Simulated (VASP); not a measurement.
# IrOs (P-6m2) in VASP: a series of runs

Runs on IrOs. Level: PBEsol. Tasks: single point.

Program: VASP 6.6.1. These are calculated values, not measurements. Logs are shortened: lines on timing, memory, paths and dates and some standing lists are left out, and cuts for length are marked.

## (1) The cell of the first run

It takes space group P-6m2 (No. 187, hexagonal). The conventional cell has a = 2.762 Å, b = 2.762 Å, c = 4.390 Å, α = 90.00°, β = 90.00°, γ = 120.00°. Within 3.6 Å of Os (site symmetry -6m2) lie 6 Ir at 2.71 Å and 6 Os at 2.76 Å. Ir (site symmetry -6m2) has 6 Os at 2.71 Å and 6 Ir at 2.76 Å within 3.6 Å.

## (2) Single point, PBEsol

Contents of INCAR:

```
ALGO     = Normal         # electronic algorithm
EDIFF    = 1E-6           # SCF threshold, eV
ENCUT    = 600            # plane-wave cutoff, eV
GGA      = PS             # functional
GGA_COMPAT= False        
ISIF     = 2              # what is computed and relaxed
ISMEAR   = 0              # smearing method
LASPH    = True           # aspherical terms in the spheres
LCHARG   = False          # write CHGCAR
LREAL    = False          # projectors in reciprocal space
LWAVE    = False          # write WAVECAR
NBANDS   = 16             # bands
NELM     = 120            # most SCF steps
PREC     = Accurate       # precision mode
SIGMA    = 0.05           # smearing width, eV
```

Contents of KPOINTS:

```
k-points
0
Gamma
  12 12 7
```

Contents of POSCAR:

```
IrOs
1.0
    2.7617916882      0.0000000000      0.0000000000
   -1.3808958441      2.3917817619      0.0000000000
    0.0000000000      0.0000000000      4.3897638716
Os Ir
1 1
Direct
    0.3333333333      0.6666666667      0.0000000000
    0.6666666667      0.3333333333      0.5000000000
```

Potentials or basis: VASP PAW PBE potentials, release 64 (Os, Ir).

Started as:

```sh
$ cat potpaw_PBE.64/Os/POTCAR potpaw_PBE.64/Ir/POTCAR > POTCAR
$ mpirun -np 1 vasp_std > vasp.out
```

OUTCAR:

```text
EDIFF = 1E-6
   ENCUT = 600
   GGA = PS
   ISIF = 2
   ISMEAR = 0
   LASPH = True
   LREAL = False
   NELM = 120
   PREC = Accurate

 ion  position               nearest neighbor table
   1  0.333  0.667  0.000-   2 2.71   2 2.71   2 2.71   2 2.71   2 2.71   2 2.71
   2  0.667  0.333  0.500-   1 2.71   1 2.71   1 2.71   1 2.71   1 2.71   1 2.71

  LATTYP: Found a hexagonal cell.
 ALAT       =     2.7617916882
 C/A-ratio  =     1.5894623372

  Lattice vectors:

 A1 = (   2.7617916882,   0.0000000000,   0.0000000000)
 A2 = (  -1.3808958441,   2.3917817619,   0.0000000000)
 A3 = (   0.0000000000,   0.0000000000,   4.3897638716)

Analysis of symmetry for initial positions (statically):
=====================================================================
 Subroutine PRICEL returns:
 Original cell was already a primitive cell.

 Routine SETGRP: Setting up the symmetry group for a
 hexagonal supercell.

 Subroutine GETGRP returns: Found 12 space group operations
 (whereof 12 operations were pure point group operations)
 out of a pool of 24 trial point group operations.

The static configuration has the point symmetry D_3h.

Analysis of symmetry for dynamics (positions and initial velocities):
=====================================================================
 Subroutine PRICEL returns:
 Original cell was already a primitive cell.

 Routine SETGRP: Setting up the symmetry group for a
 hexagonal supercell.

 Subroutine GETGRP returns: Found 12 space group operations
 (whereof 12 operations were pure point group operations)
 out of a pool of 24 trial point group operations.

The dynamic configuration has the point symmetry D_3h.

 Subroutine INISYM returns: Found 12 space group operations
 (whereof 12 operations are pure point group operations),
 and found     1 'primitive' translations

----------------------------------------------------------------------------------------

                                     Primitive cell

  volume of cell :      28.9970

  direct lattice vectors                    reciprocal lattice vectors
     2.761791688  0.000000000  0.000000000     0.362083789  0.209049173  0.000000000
    -1.380895844  2.391781762  0.000000000     0.000000000  0.418098347  0.000000000
     0.000000000  0.000000000  4.389763872     0.000000000  0.000000000  0.227802686

  length of vectors
     2.761791688  2.761791688  4.389763872     0.418098347  0.418098347  0.227802686

  position of ions in fractional coordinates (direct lattice)
     0.333333333  0.666666667  0.000000000
     0.666666667  0.333333333  0.500000000

  ion indices of the primitive-cell ions
   primitive index   ion index
                 1           1
                 2           2

----------------------------------------------------------------------------------------

 KPOINTS: k-points

Automatic generation of k-mesh.
 Grid dimensions read from file:
 generate k-points for:   12   12    7

 Generating k-lattice:

  Cartesian coordinates                     Fractional coordinates (reciprocal lattice)
     0.030173649  0.017420764  0.000000000     0.083333333  0.000000000  0.000000000
     0.000000000  0.034841529  0.000000000     0.000000000  0.083333333  0.000000000
     0.000000000  0.000000000  0.032543241     0.000000000  0.000000000  0.142857143

  Length of vectors
     0.034841529  0.034841529  0.032543241

  Shift w.r.t. Gamma in fractional coordinates (k-lattice)
     0.000000000  0.000000000  0.000000000

 Subroutine IBZKPT returns following result:
 ===========================================

 Found     76 irreducible k-points:

 Following reciprocal coordinates:
            Coordinates               Weight
  0.000000  0.000000  0.000000      1.000000
  0.083333  0.000000  0.000000      6.000000
  0.166667  0.000000  0.000000      6.000000
  0.250000  0.000000  0.000000      6.000000
  0.333333  0.000000  0.000000      6.000000
  0.416667  0.000000  0.000000      6.000000
[... 16 lines left out ...]
  0.250000  0.000000  0.142857     12.000000
  0.333333  0.000000  0.142857     12.000000
 [... further k-points ...]
   k-points           NKPTS =     76   k-points in BZ     NKDIM =     76   number of bands    NBANDS=     16
   number of dos      NEDOS =    301   number of ions     NIONS =      2
   total plane-waves  NPLWV =  20736
   dimension x,y,z NGX =    24 NGY =   24 NGZ =   36
   dimension x,y,z NGXF=    48 NGYF=   48 NGZF=   72
   ions per type =               1   1
   NGX,Y,Z   is equivalent  to a cutoff of  14.45, 14.45, 13.63 a.u.
   NGXF,Y,Z  is equivalent  to a cutoff of  28.89, 28.89, 27.27 a.u.
 SYSTEM =  unknown system
   PREC   = accura    normal or accurate (medium, high low for compatibility)
   ISTART =      0    job   : 0-new  1-cont  2-samecut
   ICHARG =      2    charge: 1-file 2-atom 10-const
   ISPIN  =      1    spin polarized calculation?
   LNONCOLLINEAR =      F non collinear calculations
   LSORBIT =      F    spin-orbit coupling
   LASPH  =      T    aspherical Exc in radial PAW
   ENCUT  =  600.0 eV  44.10 Ry    6.64 a.u.   5.52  5.52  8.77*2*pi/ulx,y,z
   NELM   =    120;   NELMIN=  2; NELMDL= -5     # of ELM steps
   EDIFF  = 0.1E-05   stopping-criterion for ELM
   LREAL  =      F    real-space projection
   EDIFFG = 0.1E-04   stopping-criterion for IOM
   NSW    =      0    number of steps for IOM
   IBRION =     -1    ionic relax: 0-MD 1-quasi-New 2-CG
   NFREE  =      0    steps in history (QN), initial steepest desc. (CG)
   ISIF   =      2    stress and relaxation
   ISYM   =      2    0-nonsym 1-usesym 2-fastsym
   POTIM  = 0.5000    time-step for ionic-motion
   TEBEG  =    0.0;   TEEND  =   0.0 temperature during run
   PSTRESS=    0.0 pullay stress
   NELECT =      17.0000    total number of electrons
   NUPDOWN=      -1.0000    fix difference up-down
   EMIN   =  10.00;   EMAX   =-10.00  energy-range for DOS
   EFERMI =   0.00;   METHOD = LEGACY
   ISMEAR =     0;   SIGMA  =   0.05  broadening in eV -4-tet -1-fermi 0-gaus
   EFERMI_NEDOS =   21; number of points for ismear=-14 and -15
   IALGO  =     38    algorithm
   IMIX   =      4    mixing-type and parameters
     AMIX     =   0.40;   BMIX     =  1.00
     AMIX_MAG =   1.60;   BMIX_MAG =  1.00
  volume/ion in A,a.u.               =      14.50        97.84
  Fermi-wavevector in a.u.,A,eV,Ry     =   1.370166  2.589239 25.542973  1.877356
  Thomas-Fermi vector in A             =   2.495977
   LORBIT       =      0    0 simple, 1 ext, 2 COOP (PROOUT), +10 PAW based schemes
   GGA     = PS    functional components
   LHFCALC =     F    Hartree Fock is set to
   AEXX    =    0.0000 exact exchange contribution
   IVDW    =     0    specifies the selected vdW correction
   LEPSILON=     F    determine dielectric tensor
   LRPA    =     F    only Hartree local field effects (RPA)
 non-spin polarized calculation
 Gauss-broadening in eV      SIGMA  =   0.05
  energy-cutoff  :      600.00
  volume of cell :       29.00
 maximum number of plane-waves:      1002
 NGX is ok and might be reduce to    24
   NGX = 11   NGY = 11   NGZ = 17

 number of electron      17.0000000 magnetization

 Free energy of the ion-electron system (eV)
  ---------------------------------------------------
  ext. energy  EPLUGINS =         0.00000000
  ---------------------------------------------------
  free energy    TOTEN  =       -21.96375243 eV

  energy without entropy =      -21.96257673  energy(sigma->0) =      -21.96316458

 E-fermi :   9.5826     XC(G=0): -13.9554

 val. band max:        9.5507450522   @ k =   0.3333   0.0000   0.2857
 cond. band min:       9.6279947188   @ k =   0.2500   0.0833   0.2857
 fundamental gap:      0.0772496666
 Fermi energy:         9.5826030449

 k-point     1 :       0.0000    0.0000    0.0000
  band No.  band energies     occupation
      1      -1.5061      2.00000
      2       1.6307      2.00000
      3       5.8506      2.00000
      4       5.8506      2.00000
      5       6.1565      2.00000
      6       6.9538      2.00000
[... 8 lines left out ...]
     15      26.0277      0.00000
     16      26.9837      0.00000

 k-point     2 :       0.0833    0.0000    0.0000
  band No.  band energies     occupation
      1      -1.2413      2.00000
      2       1.8617      2.00000
      3       5.4737      2.00000
      4       6.0670      2.00000
      5       6.4169      2.00000
      6       6.8698      2.00000
[... 8 lines left out ...]
     15      26.3597      0.00000
     16      27.3935      0.00000

 k-point     3 :       0.1667    0.0000    0.0000
  band No.  band energies     occupation
      1      -0.4951      2.00000
      2       2.4365      2.00000
      3       4.9562      2.00000
      4       5.7999      2.00000
      5       6.2825      2.00000
      6       6.6924      2.00000
[... 8 lines left out ...]
     15      26.7465      0.00000
     16      27.1283      0.00000

 k-point     4 :       0.2500    0.0000    0.0000
  band No.  band energies     occupation
      1       0.5627      2.00000
      2       2.8541      2.00000
      3       4.6023      2.00000
      4       4.7986      2.00000
      5       6.0537      2.00000
      6       6.2865      2.00000
[... 8 lines left out ...]
     15      25.2744      0.00000
     16      25.3972      0.00000

 k-point     5 :       0.3333    0.0000    0.0000
  band No.  band energies     occupation
      1       1.5690      2.00000
      2       2.6895      2.00000
      3       3.6743      2.00000
      4       5.1895      2.00000
      5       5.8996      2.00000
      6       6.3376      2.00000
[... 8 lines left out ...]
     15      23.1117      0.00000
     16      24.1661      0.00000

 k-point     6 :       0.4167    0.0000    0.0000
  band No.  band energies     occupation
      1       2.0824      2.00000
      2       2.4454      2.00000
      3       3.0960      2.00000
      4       5.6440      2.00000
      5       5.8009      2.00000
      6       6.4928      2.00000
[... 8 lines left out ...]
     15      21.3879      0.00000
     16      22.7617      0.00000
[... 267 lines left out ...]
 k-point    21 :       0.0833    0.0000    0.1429
  band No.  band energies     occupation
      1      -1.0105      2.00000
      2       1.8885      2.00000
      3       5.4542      2.00000
      4       5.9450      2.00000
      5       6.1412      2.00000
      6       6.3847      2.00000
[... 8 lines left out ...]
     15      26.5593      0.00000
     16      27.2119      0.00000

 k-point    22 :       0.1667    0.0000    0.1429
  band No.  band energies     occupation
      1      -0.2848      2.00000
      2       2.4902      2.00000
      3       4.9801      2.00000
      4       5.4227      2.00000
      5       6.0975      2.00000
      6       6.3886      2.00000
[... 8 lines left out ...]
     15      26.1598      0.00000
     16      27.0052      0.00000

 k-point    23 :       0.2500    0.0000    0.1429
  band No.  band energies     occupation
      1       0.7134      2.00000
      2       2.9433      2.00000
      3       4.4222      2.00000
      4       4.8536      2.00000
      5       5.7915      2.00000
      6       6.3442      2.00000
[... 8 lines left out ...]
     15      25.4681      0.00000
     16      25.6035      0.00000

 k-point    24 :       0.3333    0.0000    0.1429
  band No.  band energies     occupation
      1       1.5658      2.00000
      2       2.7795      2.00000
      3       3.7921      2.00000
      4       4.8831      2.00000
      5       6.0410      2.00000
      6       6.1690      2.00000
[... 8 lines left out ...]
     15      23.5911      0.00000
     16      24.2911      0.00000

 [... further k-points ...]

------------------------ aborting loop because EDIFF is reached ----------------------------------------

  FORCE on cell =-STRESS in cart. coord.  units (eV):
  Direction    XX          YY          ZZ          XY          YZ          ZX
  --------------------------------------------------------------------------------------
  -------------------------------------------------------------------------------------
  Total       -2.6047303     -2.6047303     -2.0227693     -0.0000000      0.0000000      0.0000000
  in kB     -143.9195271   -143.9195271   -111.7643553     -0.0000000      0.0000000      0.0000000
  external PRESSURE =    -133.2011365 kB  Pullay stress =       0.0000000 kB

 VOLUME and BASIS-vectors are now :
 -----------------------------------------------------------------------------
  energy-cutoff  :      600.00
  volume of cell :       29.00
      direct lattice vectors                 reciprocal lattice vectors
     2.761791688  0.000000000  0.000000000     0.362083789  0.209049173  0.000000000
    -1.380895844  2.391781762  0.000000000     0.000000000  0.418098347  0.000000000
     0.000000000  0.000000000  4.389763872     0.000000000  0.000000000  0.227802686

 POSITION                                       TOTAL-FORCE (eV/Angst)
 -----------------------------------------------------------------------------------
     -0.00000      1.59452      0.00000         0.000000     -0.000000      0.000000
      1.38090      0.79726      2.19488        -0.000000      0.000000      0.000000
 -----------------------------------------------------------------------------------
    total drift:                               -0.000000      0.000000      0.000000

  FREE ENERGIE OF THE ION-ELECTRON SYSTEM (eV)
  ---------------------------------------------------
  free  energy   TOTEN  =       -21.9637524301 eV

  energy  without entropy=      -21.9625767280  energy(sigma->0) =      -21.96316458
```

Run time: 31 s. Hardware: 1 thread of Intel Xeon (Emerald Rapids), shared host; peak memory 0.19 GiB.

What came out:

```yaml
Free_energy: -21.9638 eV
Pressure: -13.3 GPa
Band_gap_on_the_k_mesh: zero (an odd number of electrons rules out a gap without spin polarisation)
```

Stress tensor (GPa, compression positive):
```
-14.39   0.00   0.00
  0.00 -14.39   0.00
  0.00   0.00 -11.18
```

Caveat: the cell stands under tension; the PAW data sets were made with another functional, which shifts forces and pressure a little; spin-orbit coupling is left out, which moves the levels of the heavy elements.

## (3) Single point, PBEsol

This run uses another cell than the first one, of 15.07 Å³/atom.

Contents of INCAR:

```
PREC = Accurate
ENCUT = 600
EDIFF = 1E-6
ISMEAR = 0
SIGMA = 0.05
LREAL = False
LASPH = True
NELM = 120
ALGO = Normal
ISIF = 2
LWAVE = False
LCHARG = False
GGA = PS
NBANDS = 16
GGA_COMPAT = False
```

Contents of KPOINTS:

```
Automatic mesh
0
Gamma
  12 12 7
```

Contents of POSCAR:

```
IrOs
1.0
    2.7974316409      0.0000000000      0.0000000000
   -1.3987158204      2.4226468663      0.0000000000
    0.0000000000      0.0000000000      4.4464122341
Os Ir
1 1
Direct
    0.3333333333      0.6666666667      0.0000000000
    0.6666666667      0.3333333333      0.5000000000
```

Potentials or basis: VASP PAW PBE potentials, release 64 (Os, Ir).

Started as:

```sh
$ cat potpaw_PBE.64/Os/POTCAR potpaw_PBE.64/Ir/POTCAR > POTCAR
$ mpirun -np 1 vasp_std > vasp.out
```

It took 26 s on 1 thread of Intel Xeon (Emerald Rapids), shared host; peak memory 0.19 GiB.

It converged, with:

```yaml
Free_energy: -21.8246 eV
Pressure: -25.4 GPa
Band_gap_on_the_k_mesh: zero (an odd number of electrons rules out a gap without spin polarisation)
```

Stress tensor (GPa, compression positive):
```
-26.13   0.00   0.00
  0.00 -26.13   0.00
  0.00   0.00 -23.98
```

Levels at points of the mesh, in eV from the Fermi level:
```csv
k point,band 4,band 5,band 6,band 7,band 8,band 9,band 10,band 11,band 12,band 13
"(0.00, 0.00, 0.00)",-3.51,-3.23,-2.48,-2.48,-2.17,-2.17,-0.50,0.74,0.74,7.21
"(0.50, 0.00, 0.00)",-3.80,-3.24,-2.99,-2.40,0.49,1.46,1.86,2.94,4.51,8.08
```

Caveat: the cell stands under tension; the PAW data sets were made with another functional, which shifts forces and pressure a little; spin-orbit coupling is left out, which moves the levels of the heavy elements.

The gap in the log of VASP goes by the Fermi energy; the results here count the filled bands.